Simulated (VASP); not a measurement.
**TiNbC2: equation of state with PBE**

The system is TiNbC2.

```
Nb Ti C
1.0
     1.56522    0.90368    5.09669
    -1.56522    0.90368    5.09669
     0.00000   -1.80736    5.09669
Nb Ti C
1 1 2
Direct
  0.00000 0.00000 0.00000
  0.50000 0.50000 0.50000
  0.24757 0.24757 0.24757
  0.75243 0.75243 0.75243
```

The cell comes from a database or a generator and needn't be the stable form of this composition.

```yaml
Program: VASP 6.6.1
Task: equation of state
Functional: PBE
Potentials_or_basis: VASP PAW PBE potentials, release 64 (Nb_sv, Ti_sv, C)
Cutoff: 520 eV
k_mesh: 10 × 10 × 10
Occupations: fermi-dirac, width 0.05 eV
Spin: no spin polarisation
```

```
Equilibrium volume                        : 10.73 Å³/atom
Bulk modulus at fixed shape and positions : 277 GPa
Pressure derivative of the bulk modulus   : 4.1
```

Energy against volume, from the lowest point:
```csv
volume (Å³/atom),energy (meV/atom)
10.165,27.89
10.381,9.96
10.597,0.96
10.814,0.00
11.030,6.30
11.246,19.14
```

All runs of the series together: 53 min on 1 thread of AMD EPYC 7R43 64-Core Processor (Zen 3), on a shared host.

Caveat: the cell was scaled at fixed shape and fractional positions, which overstates the stiffness of a crystal with free parameters, most of all of layers and chains.
